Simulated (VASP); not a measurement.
# TiSb2 (I4/mcm) in VASP: notebook

The runs below take TiSb2 through single point, with PBEsol.

Everything below comes from runs of VASP 6.6.1. Logs are shortened: lines on timing, memory, paths and dates and some standing lists are left out, and cuts for length are marked.

## Step 1: The cell of the first run

Symmetry: I4/mcm, No. 140, tetragonal system. Conventional cell: a = 6.747 Å, b = 6.747 Å, c = 5.858 Å, α = 90.00°, β = 90.00°, γ = 90.00°. Within 3.9 Å of Ti (site symmetry 422) lie 2 Ti at 2.93 Å and 8 Sb at 2.95 Å. Sb (site symmetry m2m) has 11 Sb at 2.91 to 3.62 Å and 4 Ti at 2.95 Å within 3.8 Å.

## Step 2: Single point, PBEsol (22.22 Å³/atom)

INCAR reads:

```
PREC = Accurate
ENCUT = 520
EDIFF = 1E-7
ISMEAR = 0
SIGMA = 0.1
LREAL = F
LASPH = T
NELM = 80
ALGO = Normal
ISIF = 2
LWAVE = F
LCHARG = F
GGA = PS
NBANDS = 31
```

KPOINTS reads:

```
regular mesh
0
Gamma
  8 8 8
```

POSCAR reads:

```
TiSb2
1.0
   -3.3735046335      3.3735046335      2.9287640304
    3.3735046335     -3.3735046335      2.9287640304
    3.3735046335      3.3735046335     -2.9287640304
Ti Sb
2 4
Direct
    0.2500000000      0.2500000000      0.0000000000
    0.7500000000      0.7500000000      0.0000000000
    0.6526973906      0.1526973906      0.8053947812
    0.1526973906      0.3473026094      0.5000000000
    0.3473026094      0.8473026094      0.1946052188
    0.8473026094      0.6526973906      0.5000000000
```

Potentials or basis: VASP PAW PBE potentials, release 64 (Ti_sv, Sb).

Run with:

```bash
$ cat potpaw_PBE.64/Ti_sv/POTCAR potpaw_PBE.64/Sb/POTCAR > POTCAR
$ mpirun -np 1 vasp_std > vasp.out
```

OUTCAR:

```text
PREC = Accurate
   ENCUT = 520
   EDIFF = 1E-7
   ISMEAR = 0
   LREAL = F
   LASPH = T
   NELM = 80
   ISIF = 2
   GGA = PS

 ion  position               nearest neighbor table
   1  0.250  0.250  0.000-   3 2.95   5 2.95   5 2.95   3 2.95   6 2.95   4 2.95   6 2.95   4 2.95

   2  0.750  0.750  0.000-   3 2.95   5 2.95   5 2.95   3 2.95   6 2.95   6 2.95   4 2.95   4 2.95

   3  0.653  0.153  0.805-   5 2.91   2 2.95   1 2.95   2 2.95   1 2.95   5 3.47   5 3.47   4 3.58
                             6 3.58   6 3.58   4 3.58   4 3.62   6 3.62   6 3.62   4 3.62
   4  0.153  0.347  0.500-   6 2.91   1 2.95   2 2.95   1 2.95   2 2.95   6 3.47   6 3.47   3 3.58
                             5 3.58   3 3.58   5 3.58   3 3.62   5 3.62   5 3.62   3 3.62
   5  0.347  0.847  0.195-   3 2.91   1 2.95   2 2.95   1 2.95   2 2.95   3 3.47   3 3.47   6 3.58
                             4 3.58   6 3.58   4 3.58   6 3.62   4 3.62   6 3.62   4 3.62
   6  0.847  0.653  0.500-   4 2.91   2 2.95   1 2.95   2 2.95   1 2.95   4 3.47   4 3.47   3 3.58
                             5 3.58   3 3.58   5 3.58   3 3.62   5 3.62   3 3.62   5 3.62

  LATTYP: Found a body centered tetragonal cell.
 ALAT       =     6.7470092670
 C/A-ratio  =     0.8681665949

  Lattice vectors:

 A1 = (  -3.3735046335,   3.3735046335,   2.9287640304)
 A2 = (   3.3735046335,  -3.3735046335,   2.9287640304)
 A3 = (   3.3735046335,   3.3735046335,  -2.9287640304)

Analysis of symmetry for initial positions (statically):
=====================================================================
 Subroutine PRICEL returns:
 Original cell was already a primitive cell.

 Routine SETGRP: Setting up the symmetry group for a
 body centered tetragonal supercell.

 Subroutine GETGRP returns: Found 16 space group operations
 (whereof  8 operations were pure point group operations)
 out of a pool of 16 trial point group operations.

The static configuration has the point symmetry C_4h.
 The point group associated with its full space group is D_4h.

Analysis of symmetry for dynamics (positions and initial velocities):
=====================================================================
 Subroutine PRICEL returns:
 Original cell was already a primitive cell.

 Routine SETGRP: Setting up the symmetry group for a
 body centered tetragonal supercell.

 Subroutine GETGRP returns: Found 16 space group operations
 (whereof  8 operations were pure point group operations)
 out of a pool of 16 trial point group operations.

The dynamic configuration has the point symmetry C_4h.
 The point group associated with its full space group is D_4h.

 Subroutine INISYM returns: Found 16 space group operations
 (whereof  8 operations are pure point group operations),
 and found     1 'primitive' translations

----------------------------------------------------------------------------------------

                                     Primitive cell

  volume of cell :     133.3236

  direct lattice vectors                    reciprocal lattice vectors
    -3.373504634  3.373504634  2.928764030     0.000000000  0.148213817  0.170720480
     3.373504634 -3.373504634  2.928764030     0.148213817  0.000000000  0.170720480
     3.373504634  3.373504634 -2.928764030     0.148213817  0.148213817  0.000000000

  length of vectors
     5.598100193  5.598100193  5.598100193     0.226081441  0.226081441  0.209605991

  position of ions in fractional coordinates (direct lattice)
     0.250000000  0.250000000  0.000000000
     0.750000000  0.750000000  0.000000000
     0.652697391  0.152697391  0.805394781
     0.152697391  0.347302609  0.500000000
     0.347302609  0.847302609  0.194605219
     0.847302609  0.652697391  0.500000000

  ion indices of the primitive-cell ions
   primitive index   ion index
                 1           1
                 2           2
                 3           3
                 4           4
                 5           5
                 6           6

----------------------------------------------------------------------------------------

 KPOINTS: regular mesh

Automatic generation of k-mesh.
 Grid dimensions read from file:
 generate k-points for:    8    8    8

 Generating k-lattice:

  Cartesian coordinates                     Fractional coordinates (reciprocal lattice)
     0.000000000  0.018526727  0.021340060     0.125000000  0.000000000 -0.000000000
     0.018526727  0.000000000  0.021340060     0.000000000  0.125000000 -0.000000000
     0.018526727  0.018526727  0.000000000     0.000000000  0.000000000  0.125000000

  Length of vectors
     0.028260180  0.028260180  0.026200749

  Shift w.r.t. Gamma in fractional coordinates (k-lattice)
     0.000000000  0.000000000  0.000000000

 Subroutine IBZKPT returns following result:
 ===========================================

 Found     59 irreducible k-points:

 Following reciprocal coordinates:
            Coordinates               Weight
  0.000000  0.000000  0.000000      1.000000
  0.125000  0.000000  0.000000      8.000000
  0.250000  0.000000  0.000000      8.000000
  0.375000  0.000000 -0.000000      8.000000
  0.500000  0.000000  0.000000      4.000000
  0.125000  0.125000  0.000000      8.000000
[... 16 lines left out ...]
  0.250000  0.125000  0.125000     16.000000
  0.375000  0.125000  0.125000      8.000000
 [... further k-points ...]
   k-points           NKPTS =     59   k-points in BZ     NKDIM =     59   number of bands    NBANDS=     31
   number of dos      NEDOS =    301   number of ions     NIONS =      6
   total plane-waves  NPLWV =  74088
   dimension x,y,z NGX =    42 NGY =   42 NGZ =   42
   dimension x,y,z NGXF=    84 NGYF=   84 NGZF=   84
   ions per type =               2   4
   NGX,Y,Z   is equivalent  to a cutoff of  12.47, 12.47, 12.47 a.u.
   NGXF,Y,Z  is equivalent  to a cutoff of  24.95, 24.95, 24.95 a.u.
 SYSTEM =  unknown system
   PREC   = accura    normal or accurate (medium, high low for compatibility)
   ISTART =      0    job   : 0-new  1-cont  2-samecut
   ICHARG =      2    charge: 1-file 2-atom 10-const
   ISPIN  =      1    spin polarized calculation?
   LNONCOLLINEAR =      F non collinear calculations
   LSORBIT =      F    spin-orbit coupling
   LASPH  =      T    aspherical Exc in radial PAW
   ENCUT  =  520.0 eV  38.22 Ry    6.18 a.u.  10.41 10.41 10.41*2*pi/ulx,y,z
   NELM   =     80;   NELMIN=  2; NELMDL= -5     # of ELM steps
   EDIFF  = 0.1E-06   stopping-criterion for ELM
   LREAL  =      F    real-space projection
   EDIFFG = 0.1E-05   stopping-criterion for IOM
   NSW    =      0    number of steps for IOM
   IBRION =     -1    ionic relax: 0-MD 1-quasi-New 2-CG
   NFREE  =      0    steps in history (QN), initial steepest desc. (CG)
   ISIF   =      2    stress and relaxation
   ISYM   =      2    0-nonsym 1-usesym 2-fastsym
   POTIM  = 0.5000    time-step for ionic-motion
   TEBEG  =    0.0;   TEEND  =   0.0 temperature during run
   PSTRESS=    0.0 pullay stress
   NELECT =      44.0000    total number of electrons
   NUPDOWN=      -1.0000    fix difference up-down
   EMIN   =  10.00;   EMAX   =-10.00  energy-range for DOS
   EFERMI =   0.00;   METHOD = LEGACY
   ISMEAR =     0;   SIGMA  =   0.10  broadening in eV -4-tet -1-fermi 0-gaus
   EFERMI_NEDOS =   21; number of points for ismear=-14 and -15
   IALGO  =     38    algorithm
   IMIX   =      4    mixing-type and parameters
     AMIX     =   0.40;   BMIX     =  1.00
     AMIX_MAG =   1.60;   BMIX_MAG =  1.00
  volume/ion in A,a.u.               =      22.22       149.95
  Fermi-wavevector in a.u.,A,eV,Ry     =   1.131332  2.137907 17.414260  1.279912
  Thomas-Fermi vector in A             =   2.268031
   LORBIT       =      0    0 simple, 1 ext, 2 COOP (PROOUT), +10 PAW based schemes
   GGA     = PS    functional components
   LHFCALC =     F    Hartree Fock is set to
   AEXX    =    0.0000 exact exchange contribution
   IVDW    =     0    specifies the selected vdW correction
   LEPSILON=     F    determine dielectric tensor
   LRPA    =     F    only Hartree local field effects (RPA)
 non-spin polarized calculation
 Gauss-broadening in eV      SIGMA  =   0.10
  energy-cutoff  :      520.00
  volume of cell :      133.32
 maximum number of plane-waves:      3635
 NGX is ok and might be reduce to    42
   NGX = 21   NGY = 21   NGZ = 21

 number of electron      43.9999996 magnetization

 Free energy of the ion-electron system (eV)
  ---------------------------------------------------
  ext. energy  EPLUGINS =         0.00000000
  ---------------------------------------------------
  free energy    TOTEN  =       -37.61954698 eV

  energy without entropy =      -37.61184664  energy(sigma->0) =      -37.61569681

 E-fermi :   9.1477     XC(G=0): -10.9231

 val. band max:        9.1298649324   @ k =  -0.2500  -0.3750   0.2500
 cond. band min:       9.1535067348   @ k =   0.3750   0.2500   0.1250
 fundamental gap:      0.0236418023
 Fermi energy:         9.1477383247

 k-point     1 :       0.0000    0.0000    0.0000
  band No.  band energies     occupation
      1     -47.7194      2.00000
      2     -47.6810      2.00000
      3     -24.1926      2.00000
      4     -24.1336      2.00000
      5     -24.1336      2.00000
      6     -24.0948      2.00000
[... 23 lines left out ...]
     30      11.4449      0.00000
     31      12.6732      0.00000

 k-point     2 :       0.1250    0.0000    0.0000
  band No.  band energies     occupation
      1     -47.7180      2.00000
      2     -47.6824      2.00000
      3     -24.1800      2.00000
      4     -24.1322      2.00000
      5     -24.1322      2.00000
      6     -24.0963      2.00000
[... 23 lines left out ...]
     30      11.4215      0.00000
     31      12.2026      0.00000

 k-point     3 :       0.2500    0.0000    0.0000
  band No.  band energies     occupation
      1     -47.7138      2.00000
      2     -47.6866      2.00000
      3     -24.1440      2.00000
      4     -24.1281      2.00000
      5     -24.1281      2.00000
      6     -24.1006      2.00000
[... 23 lines left out ...]
     30      11.3618      0.00000
     31      11.5236      0.00000

 k-point     4 :       0.3750    0.0000   -0.0000
  band No.  band energies     occupation
      1     -47.7076      2.00000
      2     -47.6929      2.00000
      3     -24.1219      2.00000
      4     -24.1219      2.00000
      5     -24.1070      2.00000
      6     -24.1070      2.00000
[... 23 lines left out ...]
     30      11.3493      0.00000
     31      11.9297      0.00000

 k-point     5 :       0.5000    0.0000    0.0000
  band No.  band energies     occupation
      1     -47.7003      2.00000
      2     -47.7003      2.00000
      3     -24.1145      2.00000
      4     -24.1145      2.00000
      5     -24.1145      2.00000
      6     -24.1145      2.00000
[... 23 lines left out ...]
     30      11.3117      0.00000
     31      12.0987      0.00000
[... 542 lines left out ...]
     30      12.0329      0.00000
     31      12.3387      0.00000

 k-point    22 :       0.1250    0.1250    0.1250
  band No.  band energies     occupation
      1     -47.7138      2.00000
      2     -47.6866      2.00000
      3     -24.1441      2.00000
      4     -24.1293      2.00000
      5     -24.1275      2.00000
      6     -24.1012      2.00000
[... 23 lines left out ...]
     30      11.4999      0.00000
     31      11.6852      0.00000

 k-point    23 :       0.2500    0.1250    0.1250
  band No.  band energies     occupation
      1     -47.7076      2.00000
      2     -47.6929      2.00000
      3     -24.1232      2.00000
      4     -24.1209      2.00000
      5     -24.1080      2.00000
      6     -24.1058      2.00000
[... 23 lines left out ...]
     30      11.4480      0.00000
     31      11.7373      0.00000

 k-point    24 :       0.3750    0.1250    0.1250
  band No.  band energies     occupation
      1     -47.7003      2.00000
      2     -47.7003      2.00000
      3     -24.1157      2.00000
      4     -24.1157      2.00000
      5     -24.1133      2.00000
      6     -24.1133      2.00000
[... 23 lines left out ...]
     30      11.2673      0.00000
     31      11.8963      0.00000

 [... further k-points ...]

------------------------ aborting loop because EDIFF is reached ----------------------------------------

  FORCE on cell =-STRESS in cart. coord.  units (eV):
  Direction    XX          YY          ZZ          XY          YZ          ZX
  --------------------------------------------------------------------------------------
  -------------------------------------------------------------------------------------
  Total       -4.0882924     -4.0882924     -4.1920190      0.0000000      0.0000000      0.0000000
  in kB      -49.1298613    -49.1298613    -50.3763652      0.0000000      0.0000000      0.0000000
  external PRESSURE =     -49.5453626 kB  Pullay stress =       0.0000000 kB

 VOLUME and BASIS-vectors are now :
 -----------------------------------------------------------------------------
  energy-cutoff  :      520.00
  volume of cell :      133.32
      direct lattice vectors                 reciprocal lattice vectors
    -3.373504634  3.373504634  2.928764030     0.000000000  0.148213817  0.170720480
     3.373504634 -3.373504634  2.928764030     0.148213817  0.000000000  0.170720480
     3.373504634  3.373504634 -2.928764030     0.148213817  0.148213817  0.000000000

 POSITION                                       TOTAL-FORCE (eV/Angst)
 -----------------------------------------------------------------------------------
      0.00000      0.00000      1.46438         0.000000      0.000000      0.000000
      0.00000      0.00000      4.39315        -0.000000      0.000000      0.000000
      1.03025      4.40376     -0.00000         0.005919      0.005919     -0.000000
      2.34325      1.03025      0.00000        -0.005919      0.005919      0.000000
      2.34325     -1.03025      2.92876        -0.005919     -0.005919     -0.000000
      1.03025      2.34325      2.92876         0.005919     -0.005919      0.000000
 -----------------------------------------------------------------------------------
    total drift:                               -0.000000      0.000000      0.000000

  FREE ENERGIE OF THE ION-ELECTRON SYSTEM (eV)
  ---------------------------------------------------
  free  energy   TOTEN  =       -37.6195469837 eV

  energy  without entropy=      -37.6118466431  energy(sigma->0) =      -37.61569681
```

Run time: 3.7 min. Hardware: 1 thread of AMD EPYC 9R45 (Zen 5), shared host; peak memory 0.34 GiB.

What came out:

```
Free energy            : -37.6195 eV
Pressure               : -5.0 GPa
Largest force          : 0.008 eV/Å
Band gap on the k mesh : zero (bands 22 and 23 overlap by 0.54 eV)
```

Forces in eV/Å, atoms in the order of the input:
```
Ti   0.000  0.000  0.000
Ti   0.000  0.000  0.000
Sb   0.006  0.006  0.000
Sb  -0.006  0.006  0.000
Sb  -0.006 -0.006  0.000
Sb   0.006 -0.006  0.000
```

Stress tensor (GPa, compression positive):
```
-4.91  0.00  0.00
 0.00 -4.91  0.00
 0.00  0.00 -5.04
```

Caveat: the cell stands under tension; the PAW data sets were made with another functional, which shifts forces and pressure a little; spin-orbit coupling is left out, which moves the levels of the heavy elements.

## Step 3: Single point, PBEsol

This run uses another cell than the first one, of 20.96 Å³/atom.

INCAR reads:

```
PREC = Accurate
ENCUT = 520
EDIFF = 1E-6
ISMEAR = 0
SIGMA = 0.1
LREAL = F
LASPH = T
NELM = 100
ALGO = Normal
ISIF = 2
LWAVE = F
LCHARG = T
GGA = PS
LELF = T
LVHAR = T
NBANDS = 31
```

KPOINTS is that of step 2.

POSCAR reads:

```
TiSb2
1.0
   -3.3175195201      3.3175195201      2.8570258176
    3.3175195201     -3.3175195201      2.8570258176
    3.3175195201      3.3175195201     -2.8570258176
Ti Sb
2 4
Direct
    0.2500000000      0.2500000000      0.0000000000
    0.7500000000      0.7500000000      0.0000000000
    0.6530026767      0.1530026767      0.8060053534
    0.1530026767      0.3469973233      0.5000000000
    0.3469973233      0.8469973233      0.1939946466
    0.8469973233      0.6530026767      0.5000000000
```

Potentials or basis: VASP PAW PBE potentials, release 64 (Ti_sv, Sb).

Run with:

```bash
$ cat potpaw_PBE.64/Ti_sv/POTCAR potpaw_PBE.64/Sb/POTCAR > POTCAR
$ mpirun -np 1 vasp_std > vasp.out
```

Wall time 8.4 min (1 thread of Intel Xeon 8259CL, shared host); peak memory 0.38 GiB.

It converged, with:

```
Free energy            : -37.7399 eV
Pressure               : 0.1 GPa
Largest force          : 0.015 eV/Å
Band gap on the k mesh : zero (bands 22 and 23 overlap by 0.58 eV)
```

Forces in eV/Å, atoms in the order of the input:
```
Ti   0.000  0.000  0.000
Ti   0.000  0.000  0.000
Sb   0.011  0.011  0.000
Sb  -0.011  0.011  0.000
Sb  -0.011 -0.011  0.000
Sb   0.011 -0.011  0.000
```

Stress tensor (GPa, compression positive):
```
0.15 0.00 0.00
0.00 0.15 0.00
0.00 0.00 0.03
```

Levels at points of the mesh, in eV from the Fermi level:
```tsv
k point	band 19	band 20	band 21	band 22	band 23	band 24	band 25	band 26
(0.00, 0.00, 0.00)	-3.12	-2.48	-1.73	-0.93	0.36	0.80	1.45	1.45
(0.50, 0.00, 0.00)	-1.27	-1.27	-0.60	-0.60	0.49	0.49	0.98	0.98
(0.50, 0.50, 0.00)	-2.50	-1.95	-0.77	-0.68	0.31	0.68	1.09	1.86
(0.50, 0.50, 0.50)	-0.67	-0.59	-0.54	0.58	0.58	0.64	0.77	1.98
```

Caveat: the PAW data sets were made with another functional, which shifts forces and pressure a little; spin-orbit coupling is left out, which moves the levels of the heavy elements.
